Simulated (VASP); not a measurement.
# Li2MgSiO4 (Pna2_1) in VASP: notebook, part 2 of 2

VASP 6.6.1.

### Step 3. Electric field gradients, r2SCAN

POSCAR

```
Li2MgSiO4
1.0
   10.8259690000      0.0000000000      0.0000000000
    0.0000000000      5.0586600000      0.0000000000
    0.0000000000      0.0000000000      6.3652900000
Li Mg Si O
8 4 4 16
Direct
    0.3378470000      0.1934260000      0.0031450000
    0.1621530000      0.6934260000      0.5031450000
    0.6621530000      0.8065740000      0.5031450000
    0.8378470000      0.3065740000      0.0031450000
    0.0746680000      0.2932440000      0.2566750000
    0.4253320000      0.7932440000      0.7566750000
    0.9253320000      0.7067560000      0.7566750000
    0.5746680000      0.2067560000      0.2566750000
    0.6658820000      0.8091810000      0.9961550000
    0.8341180000      0.3091810000      0.4961550000
    0.3341180000      0.1908190000      0.4961550000
    0.1658820000      0.6908190000      0.9961550000
    0.0863420000      0.1879210000      0.7522790000
    0.4136580000      0.6879210000      0.2522790000
    0.9136580000      0.8120790000      0.2522790000
    0.5863420000      0.3120790000      0.7522790000
    0.4425100000      0.2100060000      0.7477130000
    0.0574900000      0.7100060000      0.2477130000
    0.5574900000      0.7899940000      0.2477130000
    0.9425100000      0.2899940000      0.7477130000
    0.1607520000      0.2941300000      0.5401900000
    0.3392480000      0.7941300000      0.0401900000
    0.8401980000      0.7023310000      0.4596170000
    0.6598020000      0.2023310000      0.9596170000
    0.0912650000      0.8607250000      0.7548850000
    0.4087350000      0.3607250000      0.2548850000
    0.9087350000      0.1392750000      0.2548850000
    0.5912650000      0.6392750000      0.7548850000
    0.1598020000      0.2976690000      0.9596170000
    0.3401980000      0.7976690000      0.4596170000
    0.8392480000      0.7058700000      0.0401900000
    0.6607520000      0.2058700000      0.5401900000
```

INCAR.step1

```
PREC     = Accurate       # precision mode
ENCUT    = 750            # plane-wave cutoff, eV
ISMEAR   = -1             # smearing method
SIGMA    = 0.02           # smearing width, eV
LREAL    = Auto         
LASPH    = True           # aspherical terms in the spheres
NELM     = 120            # most SCF steps
NBANDS   = 110            # bands
GGA      = PE             # functional
ALGO     = Normal         # electronic algorithm
EDIFF    = 1E-5           # SCF threshold, eV
LWAVE    = True           # write WAVECAR
LCHARG   = False          # write CHGCAR
GGA_COMPAT= False
```

INCAR.step2

```
PREC     = Accurate       # precision mode
ENCUT    = 750            # plane-wave cutoff, eV
EDIFF    = 1E-7           # SCF threshold, eV
ISMEAR   = -1             # smearing method
SIGMA    = 0.02           # smearing width, eV
LREAL    = Auto         
LASPH    = True           # aspherical terms in the spheres
NELM     = 120            # most SCF steps
ALGO     = Normal         # electronic algorithm
ISIF     = 2              # what is computed and relaxed
LWAVE    = False          # write WAVECAR
LCHARG   = False          # write CHGCAR
METAGGA  = R2SCAN         # meta-GGA
LMIXTAU  = True         
LEFG     = True         
NBANDS   = 110            # bands
ISTART   = 1            
GGA_COMPAT= False
```

KPOINTS

```
regular mesh
0
Gamma
  2 4 3
```

Potentials or basis: VASP PAW PBE potentials, release 64 (Li_sv, Mg_sv, Si, O).

Run with:

```sh
$ cat potpaw_PBE.64/Li_sv/POTCAR potpaw_PBE.64/Mg_sv/POTCAR potpaw_PBE.64/Si/POTCAR potpaw_PBE.64/O/POTCAR > POTCAR
$ cp INCAR.step1 INCAR
$ mpirun -np 1 vasp_std > vasp.out
$ cp INCAR.step2 INCAR
$ mpirun -np 1 vasp_std > vasp.out
```

OUTCAR:

```text
PREC = Accurate
   ENCUT = 750
   EDIFF = 1E-7
   ISMEAR = -1
   LREAL = Auto
   LASPH = True
   NELM = 120
   ISIF = 2
   METAGGA = R2SCAN
   ISTART = 1

 ion  position               nearest neighbor table
   1  0.338  0.193  0.003-  26 1.97  17 1.98  29 2.02  22 2.03
   2  0.162  0.693  0.503-  25 1.97  18 1.98  30 2.02  21 2.03
   3  0.662  0.807  0.503-  28 1.97  19 1.98  23 2.02  32 2.03
   4  0.838  0.307  0.003-  27 1.97  20 1.98  24 2.02  31 2.03
   5  0.075  0.293  0.257-  27 1.96  21 2.03  29 2.10  18 2.12
   6  0.425  0.793  0.757-  28 1.96  22 2.03  30 2.10  17 2.12
[... 24 lines left out ...]
  31  0.839  0.706  0.040-  15 1.66   9 1.97   7 2.03   4 2.03
  32  0.661  0.206  0.540-  16 1.66  10 1.97   8 2.03   3 2.03

  LATTYP: Found a simple orthorhombic cell.
 ALAT       =     5.0586600000
 B/A-ratio  =     1.2582956751
 C/A-ratio  =     2.1400863074

  Lattice vectors:

 A1 = (   0.0000000000,   5.0586600000,   0.0000000000)
 A2 = (   0.0000000000,   0.0000000000,   6.3652900000)
 A3 = (  10.8259690000,   0.0000000000,   0.0000000000)

Analysis of symmetry for initial positions (statically):
=====================================================================
 Subroutine PRICEL returns:
 Original cell was already a primitive cell.

[... 1521 lines left out ...]

  energy  without entropy=     -257.2897394262  energy(sigma->0) =     -257.28973943

 Electric field gradients (V/A^2)
---------------------------------------------------------------------
 ion       V_xx      V_yy      V_zz      V_xy      V_xz      V_yz
---------------------------------------------------------------------
   1      -0.286     0.120     0.166     0.038     0.119    -0.050
   2      -0.286     0.120     0.166    -0.038    -0.119    -0.050
   3      -0.286     0.120     0.166     0.038    -0.119     0.050
   4      -0.286     0.120     0.166    -0.038     0.119     0.050
   5       0.318     0.382    -0.700    -0.269    -0.311    -0.087
   6       0.318     0.382    -0.700     0.269     0.311    -0.087
[... 24 lines left out ...]
  31      -0.527   -21.060    21.587     8.703    31.433    17.957
  32      -0.527   -21.060    21.587    -8.703   -31.433    17.957
---------------------------------------------------------------------

 Electric field gradients after diagonalization (V/A^2)
 (convention: |V_zz| > |V_xx| > |V_yy|)
----------------------------------------------------------------------
 ion       V_xx      V_yy      V_zz     asymmetry (V_yy - V_xx)/ V_zz
----------------------------------------------------------------------
   1       0.213     0.108    -0.321       0.328
   2       0.213     0.108    -0.321       0.328
   3       0.213     0.108    -0.321       0.328
   4       0.213     0.108    -0.321       0.328
   5       0.638     0.171    -0.809       0.577
   6       0.638     0.171    -0.809       0.577
[... 24 lines left out ...]
  31     -28.355   -21.009    49.364       0.149
  32     -28.355   -21.009    49.364       0.149
----------------------------------------------------------------------

           NMR quadrupolar parameters

 Cq : quadrupolar parameter    Cq=e*Q*V_zz/h
 eta: asymmetry parameters     (V_yy - V_xx)/ V_zz
 Q  : nuclear electric quadrupole moment in mb (millibarn)
----------------------------------------------------------------------
 ion       Cq(MHz)       eta       Q (mb)
----------------------------------------------------------------------
   1      -0.001       0.328       1.000
   2      -0.001       0.328       1.000
   3      -0.001       0.328       1.000
   4      -0.001       0.328       1.000
   5      -0.002       0.577       1.000
   6      -0.002       0.577       1.000
[... 24 lines left out ...]
  31       0.119       0.149       1.000
  32       0.119       0.149       1.000
----------------------------------------------------------------------
```

OUTCAR.step1:

```text
PREC = Accurate
   ENCUT = 750
   ISMEAR = -1
   LREAL = Auto
   LASPH = True
[... 1541 lines left out ...]
      0.80835      1.48342      1.63381        -0.009841      0.023584     -0.036627
      4.60463      4.01275      4.81646         0.009841      0.023584     -0.036627
[... 24 lines left out ...]
      9.08567      3.57076      0.25582         0.053964      0.000077     -0.191770
      7.15328      1.04143      3.43847        -0.053964      0.000077     -0.191770
 -----------------------------------------------------------------------------------
    total drift:                                0.000000     -0.000000     -0.007250

  FREE ENERGIE OF THE ION-ELECTRON SYSTEM (eV)
  ---------------------------------------------------
  free  energy   TOTEN  =      -206.1448834069 eV

  energy  without entropy=     -206.1448834069  energy(sigma->0) =     -206.14488341
```

OSZICAR.step1:

```text
N       E                     dE             d eps       ncg     rms          rms(c)
DAV:   1     0.213072642096E+04    0.21307E+04   -0.11452E+05  2672   0.221E+03
DAV:   2     0.838765619045E+01   -0.21223E+04   -0.20111E+04  3032   0.571E+02
DAV:   3    -0.202518351485E+03   -0.21091E+03   -0.20949E+03  3288   0.175E+02
DAV:   4    -0.230231127238E+03   -0.27713E+02   -0.27582E+02  4848   0.463E+01
DAV:   5    -0.234245106309E+03   -0.40140E+01   -0.40120E+01  3704   0.134E+01    0.369E+01
DAV:   6    -0.205820156749E+03    0.28425E+02   -0.12165E+02  3184   0.316E+01    0.162E+01
DAV:   7    -0.206116155942E+03   -0.29600E+00   -0.76774E+00  3904   0.696E+00    0.692E+00
DAV:   8    -0.206082485665E+03    0.33670E-01   -0.74576E-01  3264   0.328E+00    0.295E+00
DAV:   9    -0.206132085380E+03   -0.49600E-01   -0.22802E-01  3208   0.159E+00    0.351E-01
DAV:  10    -0.206141473093E+03   -0.93877E-02   -0.24680E-02  4040   0.452E-01    0.217E-01
DAV:  11    -0.206143921341E+03   -0.24482E-02   -0.17332E-03  3216   0.151E-01    0.110E-01
DAV:  12    -0.206144834554E+03   -0.91321E-03   -0.95911E-04  2896   0.104E-01    0.263E-02
DAV:  13    -0.206144876230E+03   -0.41676E-04   -0.87668E-05  3120   0.360E-02    0.102E-02
DAV:  14    -0.206144883407E+03   -0.71766E-05   -0.16101E-05  1960   0.151E-02
   1 F= -.20614488E+03 E0= -.20614488E+03  d E =-.279300E-11
```

Wall time 1.9 h (1 thread of Intel Xeon Platinum 8375C at 2.90GHz (Ice Lake), shared host); peak memory 1 GiB.

What came out:

* Free energy: -257.2897 eV
* Pressure: -4.3 GPa
* Largest force: 0.558 eV/Å
* Band gap on the k mesh: 5.45 eV (least direct gap 5.46 eV)
* Largest electric field gradient by atom: Li -0.3, -0.8 (each value once); Mg +12.1; Si -8.0; O +49.7, +49.4, +43.9, +47.4 (each value once) V/Å²

Forces on the atoms (eV/Å):
```
Li   0.080 -0.043 -0.053
Li  -0.080 -0.043 -0.053
Li  -0.080  0.043 -0.053
Li   0.080  0.043 -0.053
Li   0.026  0.058 -0.054
Li  -0.026  0.058 -0.054
Li  -0.026 -0.058 -0.054
Li   0.026 -0.058 -0.054
Mg   0.039  0.097  0.345
Mg  -0.039  0.097  0.345
Mg  -0.039 -0.097  0.345
Mg   0.039 -0.097  0.345
Si   0.075 -0.150 -0.532
Si  -0.075 -0.150 -0.532
Si  -0.075  0.150 -0.532
Si   0.075  0.150 -0.532
O    0.085 -0.046 -0.096
O   -0.085 -0.046 -0.096
O   -0.085  0.046 -0.096
O    0.085  0.046 -0.096
O   -0.170 -0.148  0.121
O    0.170 -0.148  0.121
O    0.027 -0.153  0.357
O   -0.027 -0.153  0.357
O   -0.128  0.337 -0.088
O    0.128  0.337 -0.088
O    0.128 -0.337 -0.088
O   -0.128 -0.337 -0.088
O   -0.027  0.153  0.357
O    0.027  0.153  0.357
O    0.170  0.148  0.121
O   -0.170  0.148  0.121
```

Stress tensor (GPa, compression positive):
```
-4.88  0.00  0.00
 0.00 -4.45  0.00
 0.00  0.00 -3.66
```

Electric field gradients, principal values (V/Å²):
```tsv
atom	least	middle	greatest (by size)
1 Li	0.108	0.213	-0.321
2 Li	0.108	0.213	-0.321
3 Li	0.108	0.213	-0.321
4 Li	0.108	0.213	-0.321
5 Li	0.171	0.638	-0.809
6 Li	0.171	0.638	-0.809
7 Li	0.171	0.638	-0.809
8 Li	0.171	0.638	-0.809
9 Mg	-4.082	-8.036	12.117
10 Mg	-4.082	-8.036	12.117
11 Mg	-4.082	-8.036	12.117
12 Mg	-4.082	-8.036	12.117
13 Si	1.587	6.430	-8.017
14 Si	1.587	6.430	-8.017
15 Si	1.587	6.430	-8.017
16 Si	1.587	6.430	-8.017
17 O	-20.951	-28.733	49.685
18 O	-20.951	-28.733	49.685
19 O	-20.951	-28.733	49.685
20 O	-20.951	-28.733	49.685
21 O	-21.009	-28.355	49.364
22 O	-21.009	-28.355	49.364
23 O	-14.264	-29.625	43.889
24 O	-14.264	-29.625	43.889
25 O	-21.976	-25.414	47.389
26 O	-21.976	-25.414	47.389
27 O	-21.976	-25.414	47.389
28 O	-21.976	-25.414	47.389
29 O	-14.264	-29.625	43.889
30 O	-14.264	-29.625	43.889
31 O	-21.009	-28.355	49.364
32 O	-21.009	-28.355	49.364
```

Caveat: the cell stands under tension; without QUAD_EFG the Cq values of the log hold for a quadrupole moment of 1 mb, not for the nuclei; the PAW data sets were made with another functional, which shifts forces and pressure a little. A k mesh can miss the band edges.
